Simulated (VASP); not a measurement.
Write the native input for VASP 6.6.1 that does the following.

- Task: single point
- Functional: PBE
- Potentials or basis: VASP PAW PBE potentials, release 64 (Hg, F)
- Cutoff: 900 eV
- k mesh: 10 × 10 × 10
- Occupations: gaussian, width 0.05 eV
- Spin: no spin polarisation
- Further INCAR settings: ADDGRID = False; ALGO = Normal; EDIFF = 1e-08; NBANDS = 20

The structure of HgF2 lies in POSCAR:

```
HgF2
1.0
    0.0000000000      2.7700000000      2.7700000000
    2.7700000000      0.0000000000      2.7700000000
    2.7700000000      2.7700000000      0.0000000000
Hg F
1 2
Direct
    0.0000000000      0.0000000000      0.0000000000
    0.7500000000      0.7500000000      0.7500000000
    0.2500000000      0.2500000000      0.2500000000
```

The input as run:

INCAR

```
PREC     = Accurate       # precision mode
ENCUT    = 900            # plane-wave cutoff, eV
EDIFF    = 1E-8           # SCF threshold, eV
ISMEAR   = 0              # smearing method
SIGMA    = 0.05           # smearing width, eV
LREAL    = F              # projectors in reciprocal space
LASPH    = T              # aspherical terms in the spheres
NELM     = 100            # most SCF steps
ALGO     = Normal         # electronic algorithm
ISIF     = 2              # what is computed and relaxed
LWAVE    = F              # write WAVECAR
LCHARG   = F              # write CHGCAR
GGA      = PE             # functional
NBANDS   = 20             # bands
ADDGRID  = F
```

KPOINTS

```
regular mesh
0
Gamma
  10 10 10
```

Potentials or basis: VASP PAW PBE potentials, release 64 (Hg, F).

Command:

```bash
$ cat potpaw_PBE.64/Hg/POTCAR potpaw_PBE.64/F/POTCAR > POTCAR
$ mpirun -np 1 vasp_std > vasp.out
```

It gave:

```
Pressure               : 6.3 GPa
Band gap on the k mesh : 0.91 eV, direct
```

Caveat: spin-orbit coupling is left out, which moves the levels of the heavy elements.

Run time: 110 s on 1 thread of Intel(R) Xeon(R) Platinum 8375C CPU @ 2.90GHz (Ice Lake), on a shared host, peak memory 0.3 GiB.
